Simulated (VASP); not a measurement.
# Rb3Cd (Fm-3m) in VASP: a series of runs

The runs below take Rb3Cd through single point, with PBEsol.

Program: VASP 6.6.1. These are calculated values, not measurements. Logs are shortened: lines on timing, memory, paths and dates and some standing lists are left out, and cuts for length are marked.

## (1) The cell of the first run

The structure is cubic, space group Fm-3m (No. 225). Conventional cell: a = 8.663 Å, b = 8.663 Å, c = 8.663 Å, α = 90.00°, β = 90.00°, γ = 90.00°. Rb (site symmetry -43m) is surrounded by 4 Rb at 3.75 Å and 4 Cd at 3.75 Å. Around Rb (site symmetry m-3m) lie 8 Rb at 3.75 Å. Cd (site symmetry m-3m) is surrounded by 8 Rb at 3.75 Å.

The cell comes from a database or a generator and needn't be the stable form of this composition.

## (2) Single point, PBEsol (Li replaced by Rb, lengths x 1.314, strained and moved within the space group)

Contents of INCAR:

```
SYSTEM = Rb3Cd
PREC     = Accurate       ! precision mode
ENCUT    = 520            ! plane-wave cutoff, eV
EDIFF    = 1E-6           ! SCF threshold, eV
ISMEAR   = 0              ! smearing method
SIGMA    = 0.1            ! smearing width, eV
LREAL    = .FALSE.        ! projectors in reciprocal space
LASPH    = .TRUE.         ! aspherical terms in the spheres
NELM     = 100            ! most SCF steps
ALGO     = Normal         ! electronic algorithm
ISIF     = 2              ! what is computed and relaxed
LWAVE    = .FALSE.        ! write WAVECAR
LCHARG   = .FALSE.        ! write CHGCAR
GGA      = PS             ! functional
NBANDS   = 28             ! bands
```

Contents of KPOINTS:

```
regular mesh
0
G
  4 4 4
  0 0 0
```

Contents of POSCAR:

```
Rb3Cd
1.0
    0.0000000000      4.3315402660      4.3315402660
    4.3315402660      0.0000000000      4.3315402660
    4.3315402660      4.3315402660      0.0000000000
Rb Cd
3 1
Direct
    0.2500000000      0.2500000000      0.2500000000
    0.7500000000      0.7500000000      0.7500000000
    0.5000000000      0.5000000000      0.5000000000
    0.0000000000      0.0000000000      0.0000000000
```

Potentials or basis: VASP PAW PBE potentials, release 64 (Rb_sv, Cd).

Started as:

```bash
$ cat potpaw_PBE.64/Rb_sv/POTCAR potpaw_PBE.64/Cd/POTCAR > POTCAR
$ mpirun -np 1 vasp_std > vasp.out
```

OUTCAR:

```text
SYSTEM = Rb3Cd
   PREC = Accurate
   ENCUT = 520
   EDIFF = 1E-6
   ISMEAR = 0
   LREAL = .FALSE.
   LASPH = .TRUE.
   NELM = 100
   ISIF = 2
   GGA = PS

 ion  position               nearest neighbor table
   1  0.250  0.250  0.250-   4 3.75   4 3.75   4 3.75   3 3.75   3 3.75   3 3.75   4 3.75   3 3.75
                             2 4.33   2 4.33   2 4.33   2 4.33   2 4.33   2 4.33
   2  0.750  0.750  0.750-   3 3.75   3 3.75   3 3.75   4 3.75   4 3.75   4 3.75   4 3.75   3 3.75
                             1 4.33   1 4.33   1 4.33   1 4.33   1 4.33   1 4.33
   3  0.500  0.500  0.500-   1 3.75   1 3.75   1 3.75   2 3.75   2 3.75   2 3.75   2 3.75   1 3.75
                             4 4.33   4 4.33   4 4.33   4 4.33   4 4.33   4 4.33
   4  0.000  0.000  0.000-   2 3.75   2 3.75   2 3.75   1 3.75   1 3.75   1 3.75   2 3.75   1 3.75
                             3 4.33   3 4.33   3 4.33   3 4.33   3 4.33   3 4.33

  LATTYP: Found a face centered cubic cell.
 ALAT       =     8.6630805320

  Lattice vectors:

 A1 = (   0.0000000000,   4.3315402660,   4.3315402660)
 A2 = (   4.3315402660,   0.0000000000,   4.3315402660)
 A3 = (   4.3315402660,   4.3315402660,   0.0000000000)

Analysis of symmetry for initial positions (statically):
=====================================================================
 Subroutine PRICEL returns:
 Original cell was already a primitive cell.

 Routine SETGRP: Setting up the symmetry group for a
 face centered cubic supercell.

 Subroutine GETGRP returns: Found 48 space group operations
 (whereof 48 operations were pure point group operations)
 out of a pool of 48 trial point group operations.

The static configuration has the point symmetry O_h .

Analysis of symmetry for dynamics (positions and initial velocities):
=====================================================================
 Subroutine PRICEL returns:
 Original cell was already a primitive cell.

 Routine SETGRP: Setting up the symmetry group for a
 face centered cubic supercell.

 Subroutine GETGRP returns: Found 48 space group operations
 (whereof 48 operations were pure point group operations)
 out of a pool of 48 trial point group operations.

The dynamic configuration has the point symmetry O_h .

 Subroutine INISYM returns: Found 48 space group operations
 (whereof 48 operations are pure point group operations),
 and found     1 'primitive' translations

----------------------------------------------------------------------------------------

                                     Primitive cell

  volume of cell :     162.5388

  direct lattice vectors                    reciprocal lattice vectors
     0.000000000  4.331540266  4.331540266    -0.115432380  0.115432380  0.115432380
     4.331540266  0.000000000  4.331540266     0.115432380 -0.115432380  0.115432380
     4.331540266  4.331540266  0.000000000     0.115432380  0.115432380 -0.115432380

  length of vectors
     6.125722990  6.125722990  6.125722990     0.199934746  0.199934746  0.199934746

  position of ions in fractional coordinates (direct lattice)
     0.250000000  0.250000000  0.250000000
     0.750000000  0.750000000  0.750000000
     0.500000000  0.500000000  0.500000000
     0.000000000  0.000000000  0.000000000

  ion indices of the primitive-cell ions
   primitive index   ion index
                 1           1
                 2           2
                 3           3
                 4           4

----------------------------------------------------------------------------------------

 KPOINTS: regular mesh

Automatic generation of k-mesh.
 Grid dimensions read from file:
 generate k-points for:    4    4    4

 Generating k-lattice:

  Cartesian coordinates                     Fractional coordinates (reciprocal lattice)
    -0.028858095  0.028858095  0.028858095     0.250000000  0.000000000  0.000000000
     0.028858095 -0.028858095  0.028858095     0.000000000  0.250000000  0.000000000
     0.028858095  0.028858095 -0.028858095     0.000000000  0.000000000  0.250000000

  Length of vectors
     0.049983687  0.049983687  0.049983687

  Shift w.r.t. Gamma in fractional coordinates (k-lattice)
     0.000000000  0.000000000  0.000000000

 Subroutine IBZKPT returns following result:
 ===========================================

 Found      8 irreducible k-points:

 Following reciprocal coordinates:
            Coordinates               Weight
  0.000000  0.000000  0.000000      1.000000
  0.250000  0.000000  0.000000      8.000000
  0.500000  0.000000  0.000000      4.000000
  0.250000  0.250000  0.000000      6.000000
  0.500000  0.250000  0.000000     24.000000
 -0.250000  0.250000  0.000000     12.000000
  0.500000  0.500000  0.000000      3.000000
 -0.250000  0.500000  0.250000      6.000000
   k-points           NKPTS =      8   k-points in BZ     NKDIM =      8   number of bands    NBANDS=     28
   number of dos      NEDOS =    301   number of ions     NIONS =      4
   total plane-waves  NPLWV = 110592
   dimension x,y,z NGX =    48 NGY =   48 NGZ =   48
   dimension x,y,z NGXF=    96 NGYF=   96 NGZF=   96
   ions per type =               3   1
   NGX,Y,Z   is equivalent  to a cutoff of  13.03, 13.03, 13.03 a.u.
   NGXF,Y,Z  is equivalent  to a cutoff of  26.05, 26.05, 26.05 a.u.
 SYSTEM =  Rb3Cd
   PREC   = accura    normal or accurate (medium, high low for compatibility)
   ISTART =      0    job   : 0-new  1-cont  2-samecut
   ICHARG =      2    charge: 1-file 2-atom 10-const
   ISPIN  =      1    spin polarized calculation?
   LNONCOLLINEAR =      F non collinear calculations
   LSORBIT =      F    spin-orbit coupling
   LASPH  =      T    aspherical Exc in radial PAW
   ENCUT  =  520.0 eV  38.22 Ry    6.18 a.u.  11.39 11.39 11.39*2*pi/ulx,y,z
   NELM   =    100;   NELMIN=  2; NELMDL= -5     # of ELM steps
   EDIFF  = 0.1E-05   stopping-criterion for ELM
   LREAL  =      F    real-space projection
   EDIFFG = 0.1E-04   stopping-criterion for IOM
   NSW    =      0    number of steps for IOM
   IBRION =     -1    ionic relax: 0-MD 1-quasi-New 2-CG
   NFREE  =      0    steps in history (QN), initial steepest desc. (CG)
   ISIF   =      2    stress and relaxation
   ISYM   =      2    0-nonsym 1-usesym 2-fastsym
   POTIM  = 0.5000    time-step for ionic-motion
   TEBEG  =    0.0;   TEEND  =   0.0 temperature during run
   PSTRESS=    0.0 pullay stress
   NELECT =      39.0000    total number of electrons
   NUPDOWN=      -1.0000    fix difference up-down
   EMIN   =  10.00;   EMAX   =-10.00  energy-range for DOS
   EFERMI =   0.00;   METHOD = LEGACY
   ISMEAR =     0;   SIGMA  =   0.10  broadening in eV -4-tet -1-fermi 0-gaus
   EFERMI_NEDOS =   21; number of points for ismear=-14 and -15
   IALGO  =     38    algorithm
   IMIX   =      4    mixing-type and parameters
     AMIX     =   0.40;   BMIX     =  1.00
     AMIX_MAG =   1.60;   BMIX_MAG =  1.00
  volume/ion in A,a.u.               =      40.63       274.22
  Fermi-wavevector in a.u.,A,eV,Ry     =   1.017288  1.922396 14.080333  1.034875
  Thomas-Fermi vector in A             =   2.150681
   LORBIT       =      0    0 simple, 1 ext, 2 COOP (PROOUT), +10 PAW based schemes
   GGA     = PS    functional components
   LHFCALC =     F    Hartree Fock is set to
   AEXX    =    0.0000 exact exchange contribution
   IVDW    =     0    specifies the selected vdW correction
   LEPSILON=     F    determine dielectric tensor
   LRPA    =     F    only Hartree local field effects (RPA)
 non-spin polarized calculation
 Gauss-broadening in eV      SIGMA  =   0.10
  energy-cutoff  :      520.00
  volume of cell :      162.54
 maximum number of plane-waves:      4398
 NGX is ok and might be reduce to    48
   NGX = 23   NGY = 23   NGZ = 23

 number of electron      38.9999998 magnetization

 Free energy of the ion-electron system (eV)
  ---------------------------------------------------
  ext. energy  EPLUGINS =         0.00000000
  ---------------------------------------------------
  free energy    TOTEN  =        -3.45356405 eV

  energy without entropy =       -3.43153189  energy(sigma->0) =       -3.44254797

 E-fermi :   1.8611     XC(G=0):  -8.0158

 val. band max:        1.8597538735   @ k =  -0.2500   0.2500   0.0000
 cond. band min:       2.0433907342   @ k =  -0.2500   0.5000   0.2500
 fundamental gap:      0.1836368606
 Fermi energy:         1.8611229530

 k-point     1 :       0.0000    0.0000    0.0000
  band No.  band energies     occupation
      1     -27.1877      2.00000
      2     -26.5735      2.00000
      3     -26.5504      2.00000
      4     -11.4074      2.00000
      5     -11.4074      2.00000
      6     -11.4074      2.00000
[... 20 lines left out ...]
     27       4.6396      0.00000
     28       7.3561      0.00000

 k-point     2 :       0.2500    0.0000    0.0000
  band No.  band energies     occupation
      1     -27.1839      2.00000
      2     -26.5726      2.00000
      3     -26.5553      2.00000
      4     -11.4359      2.00000
      5     -11.4359      2.00000
      6     -11.4314      2.00000
[... 20 lines left out ...]
     27       5.0676      0.00000
     28       5.8954      0.00000

 k-point     3 :       0.5000    0.0000    0.0000
  band No.  band energies     occupation
      1     -27.1802      2.00000
      2     -26.5675      2.00000
      3     -26.5645      2.00000
      4     -11.4612      2.00000
      5     -11.4612      2.00000
      6     -11.4383      2.00000
[... 20 lines left out ...]
     27       4.4754      0.00000
     28       5.9293      0.00000

 k-point     4 :       0.2500    0.2500    0.0000
  band No.  band energies     occupation
      1     -27.1827      2.00000
      2     -26.5733      2.00000
      3     -26.5560      2.00000
      4     -11.4743      2.00000
      5     -11.4743      2.00000
      6     -11.3835      2.00000
[... 20 lines left out ...]
     27       5.2721      0.00000
     28       6.4229      0.00000

 k-point     5 :       0.5000    0.2500    0.0000
  band No.  band energies     occupation
      1     -27.1790      2.00000
      2     -26.5703      2.00000
      3     -26.5630      2.00000
      4     -11.4979      2.00000
      5     -11.4934      2.00000
      6     -11.4001      2.00000
[... 20 lines left out ...]
     27       5.4560      0.00000
     28       5.6206      0.00000

 k-point     6 :      -0.2500    0.2500    0.0000
  band No.  band energies     occupation
      1     -27.1802      2.00000
      2     -26.5703      2.00000
      3     -26.5616      2.00000
      4     -11.4626      2.00000
      5     -11.4608      2.00000
      6     -11.4486      2.00000
[... 20 lines left out ...]
     27       5.1297      0.00000
     28       5.4199      0.00000

 k-point     7 :       0.5000    0.5000    0.0000
  band No.  band energies     occupation
      1     -27.1778      2.00000
      2     -26.5731      2.00000
      3     -26.5615      2.00000
      4     -11.5311      2.00000
      5     -11.5311      2.00000
      6     -11.3421      2.00000
[... 20 lines left out ...]
     27       5.2592      0.00000
     28       5.9899      0.00000

 k-point     8 :      -0.2500    0.5000    0.2500
  band No.  band energies     occupation
      1     -27.1778      2.00000
      2     -26.5673      2.00000
      3     -26.5673      2.00000
      4     -11.5392      2.00000
      5     -11.4369      2.00000
      6     -11.4369      2.00000
[... 20 lines left out ...]
     27       5.5986      0.00000
     28       5.5986      0.00000

------------------------ aborting loop because EDIFF is reached ----------------------------------------

  FORCE on cell =-STRESS in cart. coord.  units (eV):
  Direction    XX          YY          ZZ          XY          YZ          ZX
  --------------------------------------------------------------------------------------
  -------------------------------------------------------------------------------------
  Total        3.0064879      3.0064879      3.0064879      0.0000000     -0.0000000      0.0000000
  in kB       29.6355495     29.6355495     29.6355495      0.0000000     -0.0000000      0.0000000
  external PRESSURE =      29.6355495 kB  Pullay stress =       0.0000000 kB

 VOLUME and BASIS-vectors are now :
 -----------------------------------------------------------------------------
  energy-cutoff  :      520.00
  volume of cell :      162.54
      direct lattice vectors                 reciprocal lattice vectors
     0.000000000  4.331540266  4.331540266    -0.115432380  0.115432380  0.115432380
     4.331540266  0.000000000  4.331540266     0.115432380 -0.115432380  0.115432380
     4.331540266  4.331540266  0.000000000     0.115432380  0.115432380 -0.115432380

 POSITION                                       TOTAL-FORCE (eV/Angst)
 -----------------------------------------------------------------------------------
      2.16577      2.16577      2.16577         0.000000      0.000000     -0.000000
      6.49731      6.49731      6.49731        -0.000000     -0.000000      0.000000
      4.33154      4.33154      4.33154         0.000000     -0.000000      0.000000
      0.00000      0.00000      0.00000         0.000000     -0.000000      0.000000
 -----------------------------------------------------------------------------------
    total drift:                               -0.000000     -0.000000     -0.000000

  FREE ENERGIE OF THE ION-ELECTRON SYSTEM (eV)
  ---------------------------------------------------
  free  energy   TOTEN  =        -3.4535640531 eV

  energy  without entropy=       -3.4315318892  energy(sigma->0) =       -3.44254797
```

Wall time 46 s (1 thread of AMD EPYC 7R13 (Zen 3), shared host); peak memory 0.29 GiB.

Results:

* Free energy: -3.4536 eV
* Pressure: 3.0 GPa
* Band gap on the k mesh: none (metal or under the smearing width)

Levels at points of the mesh, in eV from the Fermi level:
| k point | band 17 | band 18 | band 19 | band 20 | band 21 | band 22 |
| --- | --- | --- | --- | --- | --- | --- |
| (0.00, 0.00, 0.00) | -8.66 | -4.42 | 0.46 | 0.46 | 0.46 | 1.22 |
| (0.50, 0.00, 0.00) | -8.66 | -3.52 | -1.30 | 0.26 | 0.26 | 2.18 |
| (0.50, 0.50, 0.00) | -8.67 | -3.44 | -1.04 | 0.60 | 0.73 | 0.86 |

Caveat: the PAW data sets were made with another functional, which shifts forces and pressure a little.

## (3) Single point, PBEsol (Li replaced by Rb, lengths x 1.314, strained and moved within the space group)

Contents of INCAR:

```
  ALGO = Normal
  EDIFF = 1E-6
  ENCUT = 520
  GGA = PS
  ISIF = 2
  ISMEAR = 0
  LASPH = T
  LCHARG = F
  LREAL = F
  LWAVE = F
  NBANDS = 28
  NELM = 100
  PREC = Accurate
  SIGMA = 0.1
```

Contents of KPOINTS:

```
k-points
0
Gamma
  8 8 8
```

POSCAR is that of step 2.

Potentials or basis: VASP PAW PBE potentials, release 64 (Rb_sv, Cd).

Started as:

```bash
$ cat potpaw_PBE.64/Rb_sv/POTCAR potpaw_PBE.64/Cd/POTCAR > POTCAR
$ mpirun -np 1 vasp_std > vasp.out
```

Wall time 2.5 min (1 thread of AMD EPYC 7R13 (Zen 3), shared host); peak memory 0.35 GiB.

The run converged. Its results:

```
Free energy            : -3.4590 eV
Pressure               : 2.8 GPa
Band gap on the k mesh : none (metal or under the smearing width)
```

Levels at points of the mesh, in eV from the Fermi level:
```
           k point  band 16  band 17  band 18  band 19  band 20  band 21  band 22  band 23
(0.00, 0.00, 0.00)    -8.76    -8.76    -4.52     0.36     0.36     0.36     1.11     1.11
(0.50, 0.00, 0.00)    -8.76    -8.76    -3.63    -1.41     0.15     0.15     2.07     2.23
(0.50, 0.50, 0.00)    -8.77    -8.77    -3.54    -1.14     0.49     0.62     0.76     0.76
```

Caveat: the PAW data sets were made with another functional, which shifts forces and pressure a little.
